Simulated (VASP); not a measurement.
Here is a VASP 6.6.1 calculation.

Contents of INCAR:

```
SYSTEM = Ca2Si
PREC     = Accurate       ! precision mode
ENCUT    = 520            ! plane-wave cutoff, eV
EDIFF    = 1E-6           ! SCF threshold, eV
ISMEAR   = 0              ! smearing method
SIGMA    = 0.05           ! smearing width, eV
LREAL    = .FALSE.        ! projectors in reciprocal space
LASPH    = .TRUE.         ! aspherical terms in the spheres
NELM     = 100            ! most SCF steps
ALGO     = Fast           ! electronic algorithm
ISIF     = 2              ! what is computed and relaxed
LWAVE    = .FALSE.        ! write WAVECAR
LCHARG   = .FALSE.        ! write CHGCAR
LDIPOL   = .TRUE.       
IDIPOL   = 3            
DIPOL    = 0.5 0.5 0.500
GGA      = PE             ! functional
IVDW     = 12             ! dispersion correction
IBRION   = 2              ! ionic algorithm
NSW      = 60             ! ionic steps
EDIFFG   = -0.01          ! ionic threshold
```

File KPOINTS:

```
Automatic mesh
0
G
  6 6 1
  0 0 0
```

File POSCAR:

```
Ca2Si
1.0
    5.0702848783      0.0000000000      0.0000000000
   -2.5351424392      4.3909955090      0.0000000000
    0.0000000000      0.0000000000     25.3496756687
Ca Si
6 3
Selective dynamics
Direct
    0.0000000000      0.0000000000      0.2958617735  F F F
    0.3333333333      0.6666666667      0.3775170641  F F F
    0.6666666667      0.3333333333      0.4591723547  F F F
    0.0000000000      0.0000000000      0.5408276453  T T T
    0.3333333333      0.6666666667      0.6224829359  T T T
    0.6666666667      0.3333333333      0.7041382265  T T T
    0.6666666667      0.3333333333      0.3366894188  F F F
    0.3333333333      0.6666666667      0.5000000000  T T T
    0.0000000000      0.0000000000      0.6633105812  T T T
```

Potentials or basis: VASP PAW PBE potentials, release 64 (Ca_sv, Si).

Command:

```bash
$ cat potpaw_PBE.64/Ca_sv/POTCAR potpaw_PBE.64/Si/POTCAR > POTCAR
$ mpirun -np 1 vasp_std > vasp.out
```

(1) Estimate the band gap on the k mesh.

(2) Predict the dispersion energy per atom.

(3) Predict the energy gained by relaxing.

Answers

(1) 0.69 eV, indirect (least direct gap 0.73 eV).

(2) -0.220 eV.

(3) 1.6 meV/atom.

Time and hardware: the PBE+D3(BJ) relaxation behind this (9 atoms in its input) took 25 min of wall time on one MPI rank of Intel Xeon 6975P-C (Granite Rapids). The host was shared, so the time is rough.
